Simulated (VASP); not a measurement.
# BaP3 (C2/m) in VASP: single point with PBE

Aim: the single point of BaP3 with PBE.

Program: VASP 6.6.1. These are calculated values, not measurements. Logs are shortened: lines on timing, memory, paths and dates and some standing lists are left out, and cuts for length are marked.

## (1) The crystal as given

The structure is monoclinic, space group C2/m (No. 12). Conventional cell: a = 11.800 Å, b = 7.734 Å, c = 4.788 Å, α = 90.00°, β = 112.49°, γ = 90.00°. Ba (site symmetry m) is surrounded by 10 P at 3.25 to 3.64 Å. P (site symmetry m) has 3 P at 2.18 to 2.23 Å as nearest neighbours. P (site symmetry 1) is surrounded by 2 P at 2.18 to 2.19 Å.

The cell comes from a database or a generator and needn't be the stable form of this composition.

## (2) Single point, PBE

The input, INCAR:

```
PREC     = Accurate       # precision mode
ENCUT    = 520            # plane-wave cutoff, eV
EDIFF    = 1E-6           # SCF threshold, eV
ISMEAR   = 0              # smearing method
SIGMA    = 0.1            # smearing width, eV
LREAL    = False          # projectors in reciprocal space
LASPH    = True           # aspherical terms in the spheres
NELM     = 100            # most SCF steps
ALGO     = Fast           # electronic algorithm
ISIF     = 2              # what is computed and relaxed
LWAVE    = False          # write WAVECAR
LCHARG   = False          # write CHGCAR
GGA      = PE             # functional
NBANDS   = 35             # bands
```

The input, KPOINTS:

```
Automatic mesh
0
Gamma
  4 4 4
```

The input, POSCAR:

```
BaP3
1.0
    5.9000270000     -3.8669290000      0.0000000000
    5.9000270000      3.8669290000      0.0000000000
   -1.8310990000      0.0000000000      4.4236630000
Ba P
2 6
Direct
    0.8261450000      0.8261450000      0.6845760000
    0.1738550000      0.1738550000      0.3154240000
    0.5904210000      0.5904210000      0.9762500000
    0.4095790000      0.4095790000      0.0237500000
    0.1868120000      0.6483590000      0.2916980000
    0.3516410000      0.8131880000      0.7083020000
    0.8131880000      0.3516410000      0.7083020000
    0.6483590000      0.1868120000      0.2916980000
```

Potentials or basis: VASP PAW PBE potentials, release 64 (Ba_sv, P).

On the command line:

```console
$ cat potpaw_PBE.64/Ba_sv/POTCAR potpaw_PBE.64/P/POTCAR > POTCAR
$ mpirun -np 1 vasp_std > vasp.out
```

OUTCAR:

```text
PREC = Accurate
   ENCUT = 520
   EDIFF = 1E-6
   ISMEAR = 0
   LREAL = False
   LASPH = True
   NELM = 100
   ISIF = 2
   GGA = PE

 ion  position               nearest neighbor table
   1  0.826  0.826  0.685-   5 3.25   8 3.25   5 3.40   8 3.40   7 3.42   6 3.42   3 3.47   3 3.56
                             6 3.64   7 3.64   2 4.06   2 4.34   2 4.34
   2  0.174  0.174  0.315-   6 3.25   7 3.25   6 3.40   7 3.40   5 3.42   8 3.42   4 3.47   4 3.56
                             5 3.64   8 3.64   1 4.06   1 4.34   1 4.34
   3  0.590  0.590  0.976-   6 2.18   7 2.18   4 2.23   1 3.47   1 3.56
   4  0.410  0.410  0.024-   5 2.18   8 2.18   3 2.23   2 3.47   2 3.56
   5  0.187  0.648  0.292-   4 2.18   6 2.19   1 3.25   1 3.40   2 3.42   2 3.64
   6  0.352  0.813  0.708-   3 2.18   5 2.19   2 3.25   2 3.40   1 3.42   1 3.64
   7  0.813  0.352  0.708-   3 2.18   8 2.19   2 3.25   2 3.40   1 3.42   1 3.64
   8  0.648  0.187  0.292-   4 2.18   7 2.19   1 3.25   1 3.40   2 3.42   2 3.64

  LATTYP: Found a base centered monoclinic cell.
 ALAT       =    11.8000540000
 B/A-ratio  =     0.6554086956
 C/A-ratio  =     0.4057323036
 COS(beta)  =    -0.3824619579

  Lattice vectors:

 A1 = (   5.9000270000,  -3.8669290000,   0.0000000000)
 A2 = (   5.9000270000,   3.8669290000,   0.0000000000)
 A3 = (  -1.8310990000,   0.0000000000,   4.4236630000)

Analysis of symmetry for initial positions (statically):
=====================================================================
 Subroutine PRICEL returns:
 Original cell was already a primitive cell.

 Routine SETGRP: Setting up the symmetry group for a
 base centered monoclinic supercell.

 Subroutine GETGRP returns: Found  4 space group operations
 (whereof  4 operations were pure point group operations)
 out of a pool of  4 trial point group operations.

The static configuration has the point symmetry C_2h.

Analysis of symmetry for dynamics (positions and initial velocities):
=====================================================================
 Subroutine PRICEL returns:
 Original cell was already a primitive cell.

 Routine SETGRP: Setting up the symmetry group for a
 base centered monoclinic supercell.

 Subroutine GETGRP returns: Found  4 space group operations
 (whereof  4 operations were pure point group operations)
 out of a pool of  4 trial point group operations.

The dynamic configuration has the point symmetry C_2h.

 Subroutine INISYM returns: Found  4 space group operations
 (whereof  4 operations are pure point group operations),
 and found     1 'primitive' translations

----------------------------------------------------------------------------------------

                                     Primitive cell

  volume of cell :     201.8516

  direct lattice vectors                    reciprocal lattice vectors
     5.900027000 -3.866929000  0.000000000     0.084745375 -0.129301572  0.035078886
     5.900027000  3.866929000  0.000000000     0.084745375  0.129301572  0.035078886
    -1.831099000  0.000000000  4.423663000     0.000000000  0.000000000  0.226057003

  length of vectors
     7.054321973  7.054321973  4.787663092     0.158528242  0.158528242  0.226057003

  position of ions in fractional coordinates (direct lattice)
     0.826145000  0.826145000  0.684576000
     0.173855000  0.173855000  0.315424000
     0.590421000  0.590421000  0.976250000
     0.409579000  0.409579000  0.023750000
     0.186812000  0.648359000  0.291698000
     0.351641000  0.813188000  0.708302000
     0.813188000  0.351641000  0.708302000
     0.648359000  0.186812000  0.291698000

  ion indices of the primitive-cell ions
   primitive index   ion index
                 1           1
                 2           2
                 3           3
                 4           4
                 5           5
                 6           6
                 7           7
                 8           8

----------------------------------------------------------------------------------------

 KPOINTS: Automatic mesh

Automatic generation of k-mesh.
 Grid dimensions read from file:
 generate k-points for:    4    4    4

 Generating k-lattice:

  Cartesian coordinates                     Fractional coordinates (reciprocal lattice)
     0.021186344 -0.032325393  0.008769722     0.250000000  0.000000000 -0.000000000
     0.021186344  0.032325393  0.008769722     0.000000000  0.250000000 -0.000000000
     0.000000000  0.000000000  0.056514251     0.000000000  0.000000000  0.250000000

  Length of vectors
     0.039632060  0.039632060  0.056514251

  Shift w.r.t. Gamma in fractional coordinates (k-lattice)
     0.000000000  0.000000000  0.000000000

 Subroutine IBZKPT returns following result:
 ===========================================

 Found     24 irreducible k-points:

 Following reciprocal coordinates:
            Coordinates               Weight
  0.000000  0.000000  0.000000      1.000000
  0.250000 -0.000000  0.000000      4.000000
  0.500000 -0.000000  0.000000      2.000000
  0.250000  0.250000  0.000000      2.000000
  0.500000  0.250000  0.000000      4.000000
 -0.250000  0.250000  0.000000      2.000000
[... 16 lines left out ...]
 -0.250000  0.250000  0.500000      2.000000
  0.500000  0.500000  0.500000      1.000000
   k-points           NKPTS =     24   k-points in BZ     NKDIM =     24   number of bands    NBANDS=     35
   number of dos      NEDOS =    301   number of ions     NIONS =      8
   total plane-waves  NPLWV = 104976
   dimension x,y,z NGX =    54 NGY =   54 NGZ =   36
   dimension x,y,z NGXF=   108 NGYF=  108 NGZF=   72
   ions per type =               2   6
   NGX,Y,Z   is equivalent  to a cutoff of  12.73, 12.73, 12.50 a.u.
   NGXF,Y,Z  is equivalent  to a cutoff of  25.45, 25.45, 25.00 a.u.
 SYSTEM =  unknown system
   PREC   = accura    normal or accurate (medium, high low for compatibility)
   ISTART =      0    job   : 0-new  1-cont  2-samecut
   ICHARG =      2    charge: 1-file 2-atom 10-const
   ISPIN  =      1    spin polarized calculation?
   LNONCOLLINEAR =      F non collinear calculations
   LSORBIT =      F    spin-orbit coupling
   LASPH  =      T    aspherical Exc in radial PAW
   ENCUT  =  520.0 eV  38.22 Ry    6.18 a.u.  13.12 13.12  8.90*2*pi/ulx,y,z
   NELM   =    100;   NELMIN=  2; NELMDL= -5     # of ELM steps
   EDIFF  = 0.1E-05   stopping-criterion for ELM
   LREAL  =      F    real-space projection
   EDIFFG = 0.1E-04   stopping-criterion for IOM
   NSW    =      0    number of steps for IOM
   IBRION =     -1    ionic relax: 0-MD 1-quasi-New 2-CG
   NFREE  =      0    steps in history (QN), initial steepest desc. (CG)
   ISIF   =      2    stress and relaxation
   ISYM   =      2    0-nonsym 1-usesym 2-fastsym
   POTIM  = 0.5000    time-step for ionic-motion
   TEBEG  =    0.0;   TEEND  =   0.0 temperature during run
   PSTRESS=    0.0 pullay stress
   NELECT =      50.0000    total number of electrons
   NUPDOWN=      -1.0000    fix difference up-down
   EMIN   =  10.00;   EMAX   =-10.00  energy-range for DOS
   EFERMI =   0.00;   METHOD = LEGACY
   ISMEAR =     0;   SIGMA  =   0.10  broadening in eV -4-tet -1-fermi 0-gaus
   EFERMI_NEDOS =   21; number of points for ismear=-14 and -15
   IALGO  =     68    algorithm
   IMIX   =      4    mixing-type and parameters
     AMIX     =   0.40;   BMIX     =  1.00
     AMIX_MAG =   1.60;   BMIX_MAG =  1.00
  volume/ion in A,a.u.               =      25.23       170.27
  Fermi-wavevector in a.u.,A,eV,Ry     =   1.028144  1.942911 14.382457  1.057081
  Thomas-Fermi vector in A             =   2.162126
   LORBIT       =      0    0 simple, 1 ext, 2 COOP (PROOUT), +10 PAW based schemes
   GGA     = PE    functional components
   LHFCALC =     F    Hartree Fock is set to
   AEXX    =    0.0000 exact exchange contribution
   IVDW    =     0    specifies the selected vdW correction
   LEPSILON=     F    determine dielectric tensor
   LRPA    =     F    only Hartree local field effects (RPA)
 non-spin polarized calculation
 RMM-DIIS sequential band-by-band and
 Gauss-broadening in eV      SIGMA  =   0.10
  energy-cutoff  :      520.00
  volume of cell :      201.85
 maximum number of plane-waves:      5460
 NGX is ok and might be reduce to    54
   NGX = 27   NGY = 27   NGZ = 17

 number of electron      49.9999999 magnetization

 Free energy of the ion-electron system (eV)
  ---------------------------------------------------
  ext. energy  EPLUGINS =         0.00000000
  ---------------------------------------------------
  free energy    TOTEN  =       -41.58412859 eV

  energy without entropy =      -41.58412842  energy(sigma->0) =      -41.58412851

 E-fermi :   4.5255     XC(G=0):  -9.2423

 val. band max:        4.2213218271   @ k =   0.0000   0.0000   0.5000
 cond. band min:       4.8296877752   @ k =   0.0000   0.0000   0.0000
 fundamental gap:      0.6083659481
 Fermi energy:         4.5254954831

 k-point     1 :       0.0000    0.0000    0.0000
  band No.  band energies     occupation
      1     -23.3810      2.00000
      2     -23.3348      2.00000
      3      -9.6701      2.00000
      4      -8.8347      2.00000
      5      -8.8025      2.00000
      6      -8.6877      2.00000
[... 27 lines left out ...]
     34       7.7759      0.00000
     35       8.0686      0.00000

 k-point     2 :       0.2500   -0.0000    0.0000
  band No.  band energies     occupation
      1     -23.3763      2.00000
      2     -23.3394      2.00000
      3      -9.7605      2.00000
      4      -8.9073      2.00000
      5      -8.8198      2.00000
      6      -8.6176      2.00000
[... 27 lines left out ...]
     34       7.9106      0.00000
     35       8.1399      0.00000
[... 796 lines left out ...]
     34       8.5070      0.00000
     35       9.3340      0.00000

 k-point    24 :       0.5000    0.5000    0.5000
  band No.  band energies     occupation
      1     -23.3707      2.00000
      2     -23.3308      2.00000
      3      -9.4401      2.00000
      4      -8.9306      2.00000
      5      -8.8199      2.00000
      6      -8.7926      2.00000
[... 27 lines left out ...]
     34       8.8259      0.00000
     35       9.2784      0.00000

------------------------ aborting loop because EDIFF is reached ----------------------------------------

  FORCE on cell =-STRESS in cart. coord.  units (eV):
  Direction    XX          YY          ZZ          XY          YZ          ZX
  --------------------------------------------------------------------------------------
  -------------------------------------------------------------------------------------
  Total        0.6854497      1.2798297      1.1264865      0.0000000      0.0000000      0.2095030
  in kB        5.4406894     10.1585223      8.9413755      0.0000000      0.0000000      1.6629095
  external PRESSURE =       8.1801957 kB  Pullay stress =       0.0000000 kB

 VOLUME and BASIS-vectors are now :
 -----------------------------------------------------------------------------
  energy-cutoff  :      520.00
  volume of cell :      201.85
      direct lattice vectors                 reciprocal lattice vectors
     5.900027000 -3.866929000  0.000000000     0.084745375 -0.129301572  0.035078886
     5.900027000  3.866929000  0.000000000     0.084745375  0.129301572  0.035078886
    -1.831099000  0.000000000  4.423663000     0.000000000  0.000000000  0.226057003

 POSITION                                       TOTAL-FORCE (eV/Angst)
 -----------------------------------------------------------------------------------
      8.49503      0.00000      3.02833        -0.007931      0.000000     -0.008838
      1.47393      0.00000      1.39533         0.007931      0.000000      0.008838
      5.17939      0.00000      4.31860         0.129672      0.000000      0.229740
      4.78957      0.00000      0.10506        -0.129672      0.000000     -0.229740
      4.39340      1.78477      1.29037        -0.135554      0.187308     -0.050371
      5.57555      1.78477      3.13329         0.135554      0.187308      0.050371
      5.57555     -1.78477      3.13329         0.135554     -0.187308      0.050371
      4.39340     -1.78477      1.29037        -0.135554     -0.187308     -0.050371
 -----------------------------------------------------------------------------------
    total drift:                                0.000000     -0.000000     -0.000000

  FREE ENERGIE OF THE ION-ELECTRON SYSTEM (eV)
  ---------------------------------------------------
  free  energy   TOTEN  =       -41.5841285913 eV

  energy  without entropy=      -41.5841284220  energy(sigma->0) =      -41.58412851
```

It took 1.8 min on 1 thread of AMD EPYC 9R45 (Zen 5), shared host; peak memory 0.36 GiB.

Results:

```yaml
Free_energy: -41.5841 eV
Pressure: 0.8 GPa
Largest_force: 0.264 eV/Å
Band_gap_on_the_k_mesh: 0.61 eV, indirect (least direct gap 0.77 eV)
```

Forces in eV/Å, atoms in the order of the input:
```
Ba  -0.008  0.000 -0.009
Ba   0.008  0.000  0.009
P    0.130  0.000  0.230
P   -0.130  0.000 -0.230
P   -0.136  0.187 -0.050
P    0.136  0.187  0.050
P    0.136 -0.187  0.050
P   -0.136 -0.187 -0.050
```

Stress tensor (GPa, compression positive):
```
0.54 0.00 0.17
0.00 1.02 0.00
0.17 0.00 0.89
```

Levels at points of the mesh, in eV from the valence-band top:
```tsv
k point	band 22	band 23	band 24	band 25	band 26	band 27	band 28	band 29
(0.00, 0.00, 0.00)	-0.83	-0.72	-0.42	-0.16	0.61	1.43	1.72	2.29
(0.50, 0.00, 0.00)	-1.52	-1.17	-1.02	-0.22	1.59	1.95	2.10	2.13
(0.50, 0.50, 0.00)	-1.54	-1.36	-0.69	-0.47	1.06	1.30	2.18	2.23
(0.00, 0.00, 0.50)	-1.77	-0.84	-0.57	0.00	1.46	1.99	2.27	2.36
(0.50, 0.00, 0.50)	-1.76	-1.34	-0.48	-0.30	2.09	2.74	2.85	2.99
(0.50, 0.50, 0.50)	-1.46	-0.92	-0.79	-0.22	1.59	1.74	2.85	3.60
```

Caveat: spin-orbit coupling is left out, which moves the levels of the heavy elements. A hybrid or GW would open this gap; PBE tends to underestimate it.
